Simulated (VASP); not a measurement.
LuAsO4, 12 atoms in the cell. The structure is tetragonal, space group I4_1/amd (No. 141). Conventional cell: a = 7.050 Å, b = 7.050 Å, c = 6.289 Å, α = 90.00°, β = 90.00°, γ = 90.00°. Lu (site symmetry -4m2) has 8 O at 2.28 to 2.39 Å as nearest neighbours. Around As (site symmetry -4m2) lie 4 O at 1.71 Å. O (site symmetry m) is surrounded by 1 As at 1.71 Å. The cell comes from a database or a generator and needn't be the stable form of this composition.

* Program: VASP 6.6.1
* Task: single point
* Functional: PBE
* Potentials or basis: VASP PAW PBE potentials, release 64 (Lu, As, O)
* Cutoff: 520 eV
* k mesh: 4 × 4 × 4
* Occupations: gaussian, width 0.1 eV
* Spin: no spin polarisation
* Dipole correction: no
* Further INCAR settings: ALGO = Fast; EDIFF = 1e-06; NBANDS = 66

Potentials or basis: VASP PAW PBE potentials, release 64 (Lu, As, O).

Command:

```sh
$ cat potpaw_PBE.64/Lu/POTCAR potpaw_PBE.64/As/POTCAR potpaw_PBE.64/O/POTCAR > POTCAR
$ mpirun -np 1 vasp_std > vasp.out
```

Hardware: 1 thread of Intel(R) Xeon(R) Platinum 8375C CPU @ 2.90GHz (Ice Lake), with other jobs on the host.

Question: Estimate the wall time of this run.

Answer: It took 16 min on 1 thread of Intel(R) Xeon(R) Platinum 8375C CPU @ 2.90GHz (Ice Lake), on a shared host, peak memory 0.39 GiB. Counts: scf iterations 69, k points 13.
